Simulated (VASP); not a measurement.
# LiRh (P-6m2) in VASP: a series of runs

Runs on LiRh. Level: PBEsol. Tasks: single point, relaxation of shape and atoms at fixed volume.

All numbers are computed with VASP 6.6.1; they aren't measurements. Logs are shortened: lines on timing, memory, paths and dates and some standing lists are left out, and cuts for length are marked.

### 1 The cell of the first run

It takes space group P-6m2 (No. 187, hexagonal). Conventional cell: a = 2.524 Å, b = 2.524 Å, c = 3.901 Å, α = 90.00°, β = 90.00°, γ = 120.00°. Within 3.2 Å of Li (site symmetry -6m2) lie 6 Rh at 2.43 Å and 6 Li at 2.52 Å. Rh (site symmetry -6m2) has 6 Li at 2.43 Å and 6 Rh at 2.52 Å within 3.2 Å.

### 2 Single point, PBEsol

Input file INCAR:

```
ALGO = Normal
EDIFF = 1E-6
ENCUT = 750
GGA = PS
GGA_COMPAT = False
ISIF = 2
ISMEAR = 0
LASPH = True
LCHARG = False
LREAL = False
LWAVE = False
NBANDS = 17
NELM = 120
PREC = Accurate
SIGMA = 0.1
```

Input file KPOINTS:

```
k-points
0
Gamma
  21 21 10
```

Input file POSCAR:

```
LiRh
1.0
    2.5244528596      0.0000000000      0.0000000000
   -1.2622264298      2.1862403070      0.0000000000
    0.0000000000      0.0000000000      3.9009275508
Li Rh
1 1
Direct
    0.0000000000      0.0000000000      0.5000000000
    0.6666666667      0.3333333333      0.0000000000
```

Potentials or basis: VASP PAW PBE potentials, release 64 (Li_sv, Rh_sv_GW).

On the command line:

```console
cat potpaw_PBE.64/Li_sv/POTCAR potpaw_PBE.64/Rh_sv_GW/POTCAR > POTCAR
mpirun -np 1 vasp_std > vasp.out
```

OUTCAR:

```text
EDIFF = 1E-6
   ENCUT = 750
   GGA = PS
   ISIF = 2
   ISMEAR = 0
   LASPH = True
   LREAL = False
   NELM = 120
   PREC = Accurate

 ion  position               nearest neighbor table
   1  0.000  0.000  0.500-   2 2.43   2 2.43   2 2.43   2 2.43   2 2.43   2 2.43
   2  0.667  0.333  0.000-   1 2.43   1 2.43   1 2.43   1 2.43   1 2.43   1 2.43

  LATTYP: Found a hexagonal cell.
 ALAT       =     2.5244528596
 C/A-ratio  =     1.5452566428

  Lattice vectors:

 A1 = (   2.5244528596,   0.0000000000,   0.0000000000)
 A2 = (  -1.2622264298,   2.1862403070,   0.0000000000)
 A3 = (   0.0000000000,   0.0000000000,   3.9009275508)

Analysis of symmetry for initial positions (statically):
=====================================================================
 Subroutine PRICEL returns:
 Original cell was already a primitive cell.

 Routine SETGRP: Setting up the symmetry group for a
 hexagonal supercell.

 Subroutine GETGRP returns: Found 12 space group operations
 (whereof 12 operations were pure point group operations)
 out of a pool of 24 trial point group operations.

The static configuration has the point symmetry D_3h.

Analysis of symmetry for dynamics (positions and initial velocities):
=====================================================================
 Subroutine PRICEL returns:
 Original cell was already a primitive cell.

 Routine SETGRP: Setting up the symmetry group for a
 hexagonal supercell.

 Subroutine GETGRP returns: Found 12 space group operations
 (whereof 12 operations were pure point group operations)
 out of a pool of 24 trial point group operations.

The dynamic configuration has the point symmetry D_3h.

 Subroutine INISYM returns: Found 12 space group operations
 (whereof 12 operations are pure point group operations),
 and found     1 'primitive' translations

----------------------------------------------------------------------------------------

                                     Primitive cell

  volume of cell :      21.5295

  direct lattice vectors                    reciprocal lattice vectors
     2.524452860  0.000000000  0.000000000     0.396125440  0.228703129  0.000000000
    -1.262226430  2.186240307  0.000000000     0.000000000  0.457406259  0.000000000
     0.000000000  0.000000000  3.900927551     0.000000000  0.000000000  0.256349288

  length of vectors
     2.524452860  2.524452860  3.900927551     0.457406259  0.457406259  0.256349288

  position of ions in fractional coordinates (direct lattice)
     0.000000000  0.000000000  0.500000000
     0.666666667  0.333333333  0.000000000

  ion indices of the primitive-cell ions
   primitive index   ion index
                 1           1
                 2           2

----------------------------------------------------------------------------------------

 KPOINTS: k-points

Automatic generation of k-mesh.
 Grid dimensions read from file:
 generate k-points for:   21   21   10

 Generating k-lattice:

  Cartesian coordinates                     Fractional coordinates (reciprocal lattice)
     0.018863116  0.010890625  0.000000000     0.047619048  0.000000000  0.000000000
     0.000000000  0.021781250  0.000000000     0.000000000  0.047619048  0.000000000
     0.000000000  0.000000000  0.025634929     0.000000000  0.000000000  0.100000000

  Length of vectors
     0.021781250  0.021781250  0.025634929

  Shift w.r.t. Gamma in fractional coordinates (k-lattice)
     0.000000000  0.000000000  0.000000000

 Subroutine IBZKPT returns following result:
 ===========================================

 Found    288 irreducible k-points:

 Following reciprocal coordinates:
            Coordinates               Weight
  0.000000  0.000000  0.000000      1.000000
  0.047619 -0.000000  0.000000      6.000000
  0.095238 -0.000000  0.000000      6.000000
  0.142857  0.000000  0.000000      6.000000
  0.190476 -0.000000  0.000000      6.000000
  0.238095 -0.000000  0.000000      6.000000
[... 16 lines left out ...]
  0.142857  0.095238  0.000000     12.000000
  0.190476  0.095238  0.000000     12.000000
 [... further k-points ...]
   k-points           NKPTS =    288   k-points in BZ     NKDIM =    288   number of bands    NBANDS=     17
   number of dos      NEDOS =    301   number of ions     NIONS =      2
   total plane-waves  NPLWV =  20736
   dimension x,y,z NGX =    24 NGY =   24 NGZ =   36
   dimension x,y,z NGXF=    48 NGYF=   48 NGZF=   72
   ions per type =               1   1
   NGX,Y,Z   is equivalent  to a cutoff of  15.81, 15.81, 15.34 a.u.
   NGXF,Y,Z  is equivalent  to a cutoff of  31.61, 31.61, 30.68 a.u.
 SYSTEM =  unknown system
   PREC   = accura    normal or accurate (medium, high low for compatibility)
   ISTART =      0    job   : 0-new  1-cont  2-samecut
   ICHARG =      2    charge: 1-file 2-atom 10-const
   ISPIN  =      1    spin polarized calculation?
   LNONCOLLINEAR =      F non collinear calculations
   LSORBIT =      F    spin-orbit coupling
   LASPH  =      T    aspherical Exc in radial PAW
   ENCUT  =  750.0 eV  55.12 Ry    7.42 a.u.   5.64  5.64  8.71*2*pi/ulx,y,z
   NELM   =    120;   NELMIN=  2; NELMDL= -5     # of ELM steps
   EDIFF  = 0.1E-05   stopping-criterion for ELM
   LREAL  =      F    real-space projection
[... 7 lines left out ...]
   TEBEG  =    0.0;   TEEND  =   0.0 temperature during run
   PSTRESS=    0.0 pullay stress
   NELECT =      20.0000    total number of electrons
   NUPDOWN=      -1.0000    fix difference up-down
   EMIN   =  10.00;   EMAX   =-10.00  energy-range for DOS
   EFERMI =   0.00;   METHOD = LEGACY
   ISMEAR =     0;   SIGMA  =   0.10  broadening in eV -4-tet -1-fermi 0-gaus
   EFERMI_NEDOS =   21; number of points for ismear=-14 and -15
   IALGO  =     38    algorithm
   IMIX   =      4    mixing-type and parameters
     AMIX     =   0.40;   BMIX     =  1.00
     AMIX_MAG =   1.60;   BMIX_MAG =  1.00
  volume/ion in A,a.u.               =      10.76        72.64
  Fermi-wavevector in a.u.,A,eV,Ry     =   1.597376  3.018603 34.716762  2.551610
  Thomas-Fermi vector in A             =   2.694992
   LORBIT       =      0    0 simple, 1 ext, 2 COOP (PROOUT), +10 PAW based schemes
   GGA     = PS    functional components
   LHFCALC =     F    Hartree Fock is set to
   AEXX    =    0.0000 exact exchange contribution
   IVDW    =     0    specifies the selected vdW correction
   LEPSILON=     F    determine dielectric tensor
   LRPA    =     F    only Hartree local field effects (RPA)
 non-spin polarized calculation
 Gauss-broadening in eV      SIGMA  =   0.10
  energy-cutoff  :      750.00
  volume of cell :       21.53
 maximum number of plane-waves:      1020
 NGX is ok and might be reduce to    24
   NGX = 11   NGY = 11   NGZ = 17

 number of electron      20.0000002 magnetization

 Free energy of the ion-electron system (eV)
  ---------------------------------------------------
  ext. energy  EPLUGINS =         0.00000000
  ---------------------------------------------------
  free energy    TOTEN  =        -9.17327368 eV

  energy without entropy =       -9.16794642  energy(sigma->0) =       -9.17061005

 E-fermi :   8.1139     XC(G=0): -12.5458

 val. band max:        8.1093645386   @ k =   0.1905   0.0476   0.0000
 cond. band min:       8.1186398162   @ k =   0.1905  -0.0000   0.4000
 fundamental gap:      0.0092752775
 Fermi energy:         8.1138510689

 k-point     1 :       0.0000    0.0000    0.0000
  band No.  band energies     occupation
      1     -70.0831      2.00000
      2     -37.7814      2.00000
      3     -37.5486      2.00000
      4     -37.5486      2.00000
      5     -36.0791      2.00000
      6       1.4615      2.00000
[... 9 lines left out ...]
     16      27.9442      0.00000
     17      32.1458      0.00000

 k-point     2 :       0.0476   -0.0000    0.0000
  band No.  band energies     occupation
      1     -70.0794      2.00000
      2     -37.7778      2.00000
      3     -37.5735      2.00000
      4     -37.5542      2.00000
      5     -36.0762      2.00000
      6       1.5603      2.00000
[... 9 lines left out ...]
     16      27.5544      0.00000
     17      32.0357      0.00000

 k-point     3 :       0.0952   -0.0000    0.0000
  band No.  band energies     occupation
      1     -70.0685      2.00000
      2     -37.7674      2.00000
      3     -37.6456      2.00000
      4     -37.5707      2.00000
      5     -36.0680      2.00000
      6       1.8437      2.00000
[... 9 lines left out ...]
     16      26.8533      0.00000
     17      31.3563      0.00000

 k-point     4 :       0.1429    0.0000    0.0000
  band No.  band energies     occupation
      1     -70.0515      2.00000
      2     -37.7576      2.00000
      3     -37.7510      2.00000
      4     -37.5965      2.00000
      5     -36.0553      2.00000
      6       2.2639      2.00000
[... 9 lines left out ...]
     16      27.3689      0.00000
     17      29.8647      0.00000

 k-point     5 :       0.1905   -0.0000    0.0000
  band No.  band energies     occupation
      1     -70.0297      2.00000
      2     -37.8984      2.00000
      3     -37.7302      2.00000
      4     -37.6291      2.00000
      5     -36.0396      2.00000
      6       2.7038      2.00000
[... 9 lines left out ...]
     16      28.1181      0.00000
     17      28.4497      0.00000

 k-point     6 :       0.2381   -0.0000    0.0000
  band No.  band energies     occupation
      1     -70.0051      2.00000
      2     -38.0547      2.00000
      3     -37.7066      2.00000
      4     -37.6657      2.00000
      5     -36.0222      2.00000
      6       2.9444      2.00000
[... 9 lines left out ...]
     16      27.1693      0.00000
     17      28.6892      0.00000

 k-point     7 :       0.2857    0.0000    0.0000
  band No.  band energies     occupation
      1     -69.9798      2.00000
      2     -38.2123      2.00000
      3     -37.7030      2.00000
      4     -37.6824      2.00000
      5     -36.0047      2.00000
      6       2.8783      2.00000
[... 9 lines left out ...]
     16      26.0349      0.00000
     17      28.8048      0.00000

 k-point     8 :       0.3333    0.0000    0.0000
  band No.  band energies     occupation
      1     -69.9562      2.00000
      2     -38.3576      2.00000
      3     -37.7375      2.00000
      4     -37.6598      2.00000
      5     -35.9887      2.00000
      6       2.6675      2.00000
[... 9 lines left out ...]
     16      25.0500      0.00000
     17      28.3196      0.00000
[... 203 lines left out ...]
      1     -69.9271      2.00000
      2     -38.5209      2.00000
      3     -37.7926      2.00000
      4     -37.6320      2.00000
      5     -35.9691      2.00000
      6       2.4458      2.00000
[... 9 lines left out ...]
     16      23.8942      0.00000
     17      27.0265      0.00000

 k-point    20 :       0.4286    0.0476    0.0000
  band No.  band energies     occupation
      1     -69.9161      2.00000
      2     -38.5855      2.00000
      3     -37.8093      2.00000
      4     -37.6215      2.00000
      5     -35.9619      2.00000
      6       2.3165      2.00000
[... 9 lines left out ...]
     16      23.3840      0.00000
     17      26.2616      0.00000

 k-point    21 :       0.4762    0.0476    0.0000
  band No.  band energies     occupation
      1     -69.9123      2.00000
      2     -38.6077      2.00000
      3     -37.8150      2.00000
      4     -37.6179      2.00000
      5     -35.9594      2.00000
      6       2.2719      2.00000
[... 9 lines left out ...]
     16      23.1944      0.00000
     17      25.9777      0.00000

 k-point    22 :       0.0952    0.0952    0.0000
  band No.  band energies     occupation
      1     -70.0418      2.00000
      2     -37.8138      2.00000
      3     -37.7418      2.00000
      4     -37.6177      2.00000
      5     -36.0483      2.00000
      6       2.5223      2.00000
[... 9 lines left out ...]
     16      28.0299      0.00000
     17      29.2592      0.00000

 k-point    23 :       0.1429    0.0952    0.0000
  band No.  band energies     occupation
      1     -70.0210      2.00000
      2     -37.9405      2.00000
      3     -37.7218      2.00000
      4     -37.6563      2.00000
      5     -36.0333      2.00000
      6       2.9996      2.00000
[... 9 lines left out ...]
     16      28.0905      0.00000
     17      28.8427      0.00000

 k-point    24 :       0.1905    0.0952    0.0000
  band No.  band energies     occupation
      1     -69.9975      2.00000
      2     -38.0809      2.00000
      3     -37.7000      2.00000
      4     -37.6993      2.00000
      5     -36.0167      2.00000
      6       3.3184      2.00000
[... 9 lines left out ...]
     16      26.9842      0.00000
     17      29.4591      0.00000

 [... further k-points ...]
[... 5 lines left out ...]
  --------------------------------------------------------------------------------------
  -------------------------------------------------------------------------------------
  Total        4.0183491      4.0183491      4.0530960      0.0000000      0.0000000      0.0000000
  in kB      299.0371883    299.0371883    301.6229811      0.0000000      0.0000000      0.0000000
  external PRESSURE =     299.8991192 kB  Pullay stress =       0.0000000 kB

 VOLUME and BASIS-vectors are now :
 -----------------------------------------------------------------------------
  energy-cutoff  :      750.00
  volume of cell :       21.53
      direct lattice vectors                 reciprocal lattice vectors
     2.524452860  0.000000000  0.000000000     0.396125440  0.228703129  0.000000000
    -1.262226430  2.186240307  0.000000000     0.000000000  0.457406259  0.000000000
     0.000000000  0.000000000  3.900927551     0.000000000  0.000000000  0.256349288

 POSITION                                       TOTAL-FORCE (eV/Angst)
 -----------------------------------------------------------------------------------
      0.00000      0.00000      1.95046         0.000000     -0.000000      0.000000
      1.26223      0.72875      0.00000        -0.000000      0.000000      0.000000
 -----------------------------------------------------------------------------------
    total drift:                               -0.000000      0.000000      0.000000

  FREE ENERGIE OF THE ION-ELECTRON SYSTEM (eV)
  ---------------------------------------------------
  free  energy   TOTEN  =        -9.1732736794 eV

  energy  without entropy=       -9.1679464238  energy(sigma->0) =       -9.17061005
```

It took 1.7 min on 1 thread of Intel Xeon Platinum 8375C at 2.90GHz (Ice Lake), shared host; peak memory 0.35 GiB.

What came out:

```
Free energy            : -9.1733 eV
Pressure               : 30.0 GPa
Band gap on the k mesh : zero (band 10 reaches 10.02 eV, above the bottom of band 11 at 7.88 eV)
```

Caveat: the PAW data sets were made with another functional, which shifts forces and pressure a little.

(Continued in part 2 of 3.)
